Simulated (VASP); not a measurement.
# YAl2 (Fd-3m) in VASP: relaxation of cell and atoms with PBEsol

Aim: the relaxation of cell and atoms of YAl2 with PBEsol.

Everything below comes from runs of VASP 6.6.1. Logs are shortened: lines on timing, memory, paths and dates and some standing lists are left out, and cuts for length are marked.

## (1) The cell of the first run

The structure is cubic, space group Fd-3m (No. 227). Conventional cell: a = 7.849 Å, b = 7.849 Å, c = 7.849 Å, α = 90.00°, β = 90.00°, γ = 90.00°. Y (site symmetry -43m) has 12 Al at 3.25 Å and 4 Y at 3.40 Å within 4.3 Å. Within 3.7 Å of Al (site symmetry -3m) lie 6 Al at 2.77 Å and 6 Y at 3.25 Å.

## (2) Relaxation of cell and atoms, PBEsol

The input, INCAR:

```
PREC = Accurate ; ENCUT = 500
EDIFF = 1E-7 ; ISMEAR = -1
SIGMA = 0.05 ; LREAL = False
LASPH = True ; NELM = 120
ALGO = Normal ; ISIF = 3
LWAVE = False ; LCHARG = False
GGA = PS ; IBRION = 2
NSW = 80 ; EDIFFG = -0.01
GGA_COMPAT = False ; NELMIN = 4
```

The input, KPOINTS:

```
regular mesh
0
Gamma
  7 7 7
```

The input, POSCAR:

```
YAl2
1.0
    0.0000000000      3.9244367451      3.9244367451
    3.9244367451      0.0000000000      3.9244367451
    3.9244367451      3.9244367451      0.0000000000
Y Al
2 4
Direct
    0.7500000000      0.7500000000      0.7500000000
    0.5000000000      0.5000000000      0.5000000000
    0.1250000000      0.6250000000      0.1250000000
    0.1250000000      0.1250000000      0.6250000000
    0.6250000000      0.1250000000      0.1250000000
    0.1250000000      0.1250000000      0.1250000000
```

Potentials or basis: VASP PAW PBE potentials, release 64 (Y_sv, Al).

Run with:

```
$ cat potpaw_PBE.64/Y_sv/POTCAR potpaw_PBE.64/Al/POTCAR > POTCAR
$ mpirun -np 1 vasp_std > vasp.out
```

OUTCAR:

```text
PREC = Accurate
   ENCUT = 500
   EDIFF = 1E-7
   ISMEAR = -1
   LREAL = False
   LASPH = True
   NELM = 120
   ISIF = 3
   GGA = PS
   IBRION = 2
   NSW = 80
   EDIFFG = -0.01
   NELMIN = 4

 ion  position               nearest neighbor table
   1  0.750  0.750  0.750-   3 3.25   5 3.25   3 3.25   5 3.25   4 3.25   6 3.25   4 3.25   6 3.25
                             6 3.25   3 3.25   4 3.25   5 3.25   2 3.40   2 3.40   2 3.40   2 3.40
   2  0.500  0.500  0.500-   4 3.25   6 3.25   4 3.25   6 3.25   3 3.25   5 3.25   3 3.25   5 3.25
                             6 3.25   5 3.25   4 3.25   3 3.25   1 3.40   1 3.40   1 3.40   1 3.40
   3  0.125  0.625  0.125-   6 2.77   4 2.77   4 2.77   5 2.77   6 2.77   5 2.77   2 3.25   1 3.25
                             2 3.25   1 3.25   2 3.25   1 3.25
   4  0.125  0.125  0.625-   6 2.77   3 2.77   5 2.77   6 2.77   3 2.77   5 2.77   2 3.25   1 3.25
                             2 3.25   1 3.25   1 3.25   2 3.25
   5  0.625  0.125  0.125-   6 2.77   4 2.77   3 2.77   3 2.77   4 2.77   6 2.77   2 3.25   1 3.25
                             2 3.25   1 3.25   1 3.25   2 3.25
   6  0.125  0.125  0.125-   3 2.77   4 2.77   5 2.77   4 2.77   3 2.77   5 2.77   2 3.25   1 3.25
                             2 3.25   1 3.25   2 3.25   1 3.25

  LATTYP: Found a face centered cubic cell.
 ALAT       =     7.8488734902

  Lattice vectors:

 A1 = (   0.0000000000,   3.9244367451,   3.9244367451)
 A2 = (   3.9244367451,   0.0000000000,   3.9244367451)
 A3 = (   3.9244367451,   3.9244367451,   0.0000000000)

Analysis of symmetry for initial positions (statically):
=====================================================================
 Subroutine PRICEL returns:
 Original cell was already a primitive cell.

 Routine SETGRP: Setting up the symmetry group for a
 face centered cubic supercell.

 Subroutine GETGRP returns: Found 48 space group operations
 (whereof 24 operations were pure point group operations)
 out of a pool of 48 trial point group operations.

The static configuration has the point symmetry T_d .
 The point group associated with its full space group is O_h .

Analysis of symmetry for dynamics (positions and initial velocities):
=====================================================================
 Subroutine PRICEL returns:
 Original cell was already a primitive cell.

 Routine SETGRP: Setting up the symmetry group for a
 face centered cubic supercell.

 Subroutine GETGRP returns: Found 48 space group operations
 (whereof 24 operations were pure point group operations)
 out of a pool of 48 trial point group operations.

The dynamic configuration has the point symmetry T_d .
 The point group associated with its full space group is O_h .

 Subroutine INISYM returns: Found 48 space group operations
 (whereof 24 operations are pure point group operations),
 and found     1 'primitive' translations

----------------------------------------------------------------------------------------

                                     Primitive cell

  volume of cell :     120.8821

  direct lattice vectors                    reciprocal lattice vectors
     0.000000000  3.924436745  3.924436745    -0.127406818  0.127406818  0.127406818
     3.924436745  0.000000000  3.924436745     0.127406818 -0.127406818  0.127406818
     3.924436745  3.924436745  0.000000000     0.127406818  0.127406818 -0.127406818

  length of vectors
     5.549991670  5.549991670  5.549991670     0.220675083  0.220675083  0.220675083

  position of ions in fractional coordinates (direct lattice)
     0.750000000  0.750000000  0.750000000
     0.500000000  0.500000000  0.500000000
     0.125000000  0.625000000  0.125000000
     0.125000000  0.125000000  0.625000000
     0.625000000  0.125000000  0.125000000
     0.125000000  0.125000000  0.125000000

  ion indices of the primitive-cell ions
   primitive index   ion index
                 1           1
                 2           2
                 3           3
                 4           4
                 5           5
                 6           6

----------------------------------------------------------------------------------------

 KPOINTS: regular mesh

Automatic generation of k-mesh.
 Grid dimensions read from file:
 generate k-points for:    7    7    7

 Generating k-lattice:

  Cartesian coordinates                     Fractional coordinates (reciprocal lattice)
    -0.018200974  0.018200974  0.018200974     0.142857143  0.000000000  0.000000000
     0.018200974 -0.018200974  0.018200974     0.000000000  0.142857143  0.000000000
     0.018200974  0.018200974 -0.018200974     0.000000000  0.000000000  0.142857143

  Length of vectors
     0.031525012  0.031525012  0.031525012

  Shift w.r.t. Gamma in fractional coordinates (k-lattice)
     0.000000000  0.000000000  0.000000000

 Subroutine IBZKPT returns following result:
 ===========================================

 Found     20 irreducible k-points:

 Following reciprocal coordinates:
            Coordinates               Weight
  0.000000  0.000000  0.000000      1.000000
  0.142857  0.000000  0.000000      8.000000
  0.285714  0.000000  0.000000      8.000000
  0.428571  0.000000  0.000000      8.000000
  0.142857  0.142857  0.000000      6.000000
  0.285714  0.142857  0.000000     24.000000
[... 12 lines left out ...]
 -0.428571  0.428571  0.142857     24.000000
 -0.285714  0.428571  0.142857     24.000000
   k-points           NKPTS =     20   k-points in BZ     NKDIM =     20   number of bands    NBANDS=     21
   number of dos      NEDOS =    301   number of ions     NIONS =      6
   total plane-waves  NPLWV =  64000
   dimension x,y,z NGX =    40 NGY =   40 NGZ =   40
   dimension x,y,z NGXF=    80 NGYF=   80 NGZF=   80
   ions per type =               2   4
   NGX,Y,Z   is equivalent  to a cutoff of  11.98, 11.98, 11.98 a.u.
   NGXF,Y,Z  is equivalent  to a cutoff of  23.96, 23.96, 23.96 a.u.
 SYSTEM =  unknown system
   PREC   = accura    normal or accurate (medium, high low for compatibility)
   ISTART =      0    job   : 0-new  1-cont  2-samecut
   ICHARG =      2    charge: 1-file 2-atom 10-const
   ISPIN  =      1    spin polarized calculation?
   LNONCOLLINEAR =      F non collinear calculations
   LSORBIT =      F    spin-orbit coupling
   LASPH  =      T    aspherical Exc in radial PAW
   ENCUT  =  500.0 eV  36.75 Ry    6.06 a.u.  10.12 10.12 10.12*2*pi/ulx,y,z
   NELM   =    120;   NELMIN=  4; NELMDL= -5     # of ELM steps
   EDIFF  = 0.1E-06   stopping-criterion for ELM
   LREAL  =      F    real-space projection
   EDIFFG = -.1E-01   stopping-criterion for IOM
   NSW    =     80    number of steps for IOM
   IBRION =      2    ionic relax: 0-MD 1-quasi-New 2-CG
   NFREE  =      1    steps in history (QN), initial steepest desc. (CG)
   ISIF   =      3    stress and relaxation
   ISYM   =      2    0-nonsym 1-usesym 2-fastsym
   POTIM  = 0.5000    time-step for ionic-motion
   TEBEG  =    0.0;   TEEND  =   0.0 temperature during run
   PSTRESS=    0.0 pullay stress
   NELECT =      34.0000    total number of electrons
   NUPDOWN=      -1.0000    fix difference up-down
   EMIN   =  10.00;   EMAX   =-10.00  energy-range for DOS
   EFERMI =   0.00;   METHOD = LEGACY
   ISMEAR =    -1;   SIGMA  =   0.05  broadening in eV -4-tet -1-fermi 0-gaus
   EFERMI_NEDOS =   21; number of points for ismear=-14 and -15
   IALGO  =     38    algorithm
   IMIX   =      4    mixing-type and parameters
     AMIX     =   0.40;   BMIX     =  1.00
     AMIX_MAG =   1.60;   BMIX_MAG =  1.00
  volume/ion in A,a.u.               =      20.15       135.96
  Fermi-wavevector in a.u.,A,eV,Ry     =   1.072623  2.026964 15.653779  1.150520
  Thomas-Fermi vector in A             =   2.208399
   LORBIT       =      0    0 simple, 1 ext, 2 COOP (PROOUT), +10 PAW based schemes
   GGA     = PS    functional components
   LHFCALC =     F    Hartree Fock is set to
   AEXX    =    0.0000 exact exchange contribution
   IVDW    =     0    specifies the selected vdW correction
   LEPSILON=     F    determine dielectric tensor
   LRPA    =     F    only Hartree local field effects (RPA)
 conjugate gradient relaxation of ions
 non-spin polarized calculation
  energy-cutoff  :      500.00
  volume of cell :      120.88
 maximum number of plane-waves:      3119
   NGX = 21   NGY = 21   NGZ = 21

--------------------------------------- Ionic step        1  -------------------------------------------

 number of electron      33.9999999 magnetization

 Free energy of the ion-electron system (eV)
  ---------------------------------------------------
  ext. energy  EPLUGINS =         0.00000000
  ---------------------------------------------------
  free energy    TOTEN  =       -33.30601372 eV

  energy without entropy =      -33.27376312  energy(sigma->0) =      -33.28988842

------------------------ aborting loop because EDIFF is reached ----------------------------------------

  FORCE on cell =-STRESS in cart. coord.  units (eV):
  Direction    XX          YY          ZZ          XY          YZ          ZX
  --------------------------------------------------------------------------------------
  -------------------------------------------------------------------------------------
  Total       -0.9642334     -0.9642334     -0.9642334      0.0000000      0.0000000      0.0000000
  in kB      -12.7799973    -12.7799973    -12.7799973      0.0000000      0.0000000      0.0000000
  external PRESSURE =     -12.7799973 kB  Pullay stress =       0.0000000 kB
[... 65 lines left out ...]
  energy  without entropy=      -33.2793531317  energy(sigma->0) =      -33.29557683

--------------------------------------- Ionic step        3  -------------------------------------------

 number of electron      33.9999999 magnetization

 Free energy of the ion-electron system (eV)
  ---------------------------------------------------
  ext. energy  EPLUGINS =         0.00000000
  ---------------------------------------------------
  free energy    TOTEN  =       -33.31363984 eV

  energy without entropy =      -33.28125947  energy(sigma->0) =      -33.29744966

 E-fermi :   5.9669     XC(G=0): -10.3307

 val. band max:        5.9506907857   @ k =  -0.4286   0.4286   0.0000
 cond. band min:       5.9981690932   @ k =  -0.4286   0.4286   0.0000
 fundamental gap:      0.0474783075
 Fermi energy:         5.9669265988

 k-point     1 :       0.0000    0.0000    0.0000
  band No.  band energies     occupation
      1     -36.1595      2.00000
      2     -36.0667      2.00000
      3     -16.3377      2.00000
      4     -16.3377      2.00000
      5     -16.3377      2.00000
      6     -16.0714      2.00000
[... 502 lines left out ...]
  FREE ENERGIE OF THE ION-ELECTRON SYSTEM (eV)
  ---------------------------------------------------
  free  energy   TOTEN  =       -33.3136398375 eV

  energy  without entropy=      -33.2812594741  energy(sigma->0) =      -33.29744966

 reached required accuracy - stopping structural energy minimisation
```

Run time: 2.5 min. Hardware: 1 thread of Intel Xeon (Emerald Rapids), shared host; peak memory 0.28 GiB.

Results:

| Quantity | Value |
| --- | --- |
| Free energy | -33.3136 eV |
| Relaxed volume | 19.83 Å³/atom |
| Relaxed cell | a = 5.521 Å, b = 5.521 Å, c = 5.521 Å, α = 60.00°, β = 60.00°, γ = 60.00° |
| Space group after relaxing (to 0.1 Å) | Fd-3m (No. 227) |
| Energy gained by relaxing | 1.3 meV/atom |
| Ionic steps | 3 |
| Pressure after relaxing | 0.0 GPa |
| Band gap on the k mesh | zero (bands 17 and 18 overlap by 2.49 eV) |

The path:
```
step  energy change (eV)  largest force (eV/Å)  pressure (GPa)  volume (Å³)
   1              0.0000                0.0000           -1.28       120.88
   2             -0.0058                0.0000            0.65       118.09
   3             -0.0076                0.0000            0.01       119.00
```

Final structure:
```xyz
6
Lattice="0.0000 3.9039 3.9039 3.9039 0.0000 3.9039 3.9039 3.9039 0.0000" Properties=species:S:1:pos:R:3 pbc="T T T"
Y     5.8559    5.8559    5.8559
Y     3.9039    3.9039    3.9039
Al    2.9280    0.9760    2.9280
Al    2.9280    2.9280    0.9760
Al    0.9760    2.9280    2.9280
Al    0.9760    0.9760    0.9760
```

Levels at points of the mesh, in eV from the Fermi level:
```tsv
k point	band 13	band 14	band 15	band 16	band 17	band 18	band 19	band 20	band 21
(0.00, 0.00, 0.00)	-2.64	-2.34	-2.34	-2.34	-2.02	-2.02	0.64	2.63	2.63
```

Caveat: the PAW data sets were made with another functional, which shifts forces and pressure a little.

The gap in the log of VASP goes by the Fermi energy; the results here count the filled bands.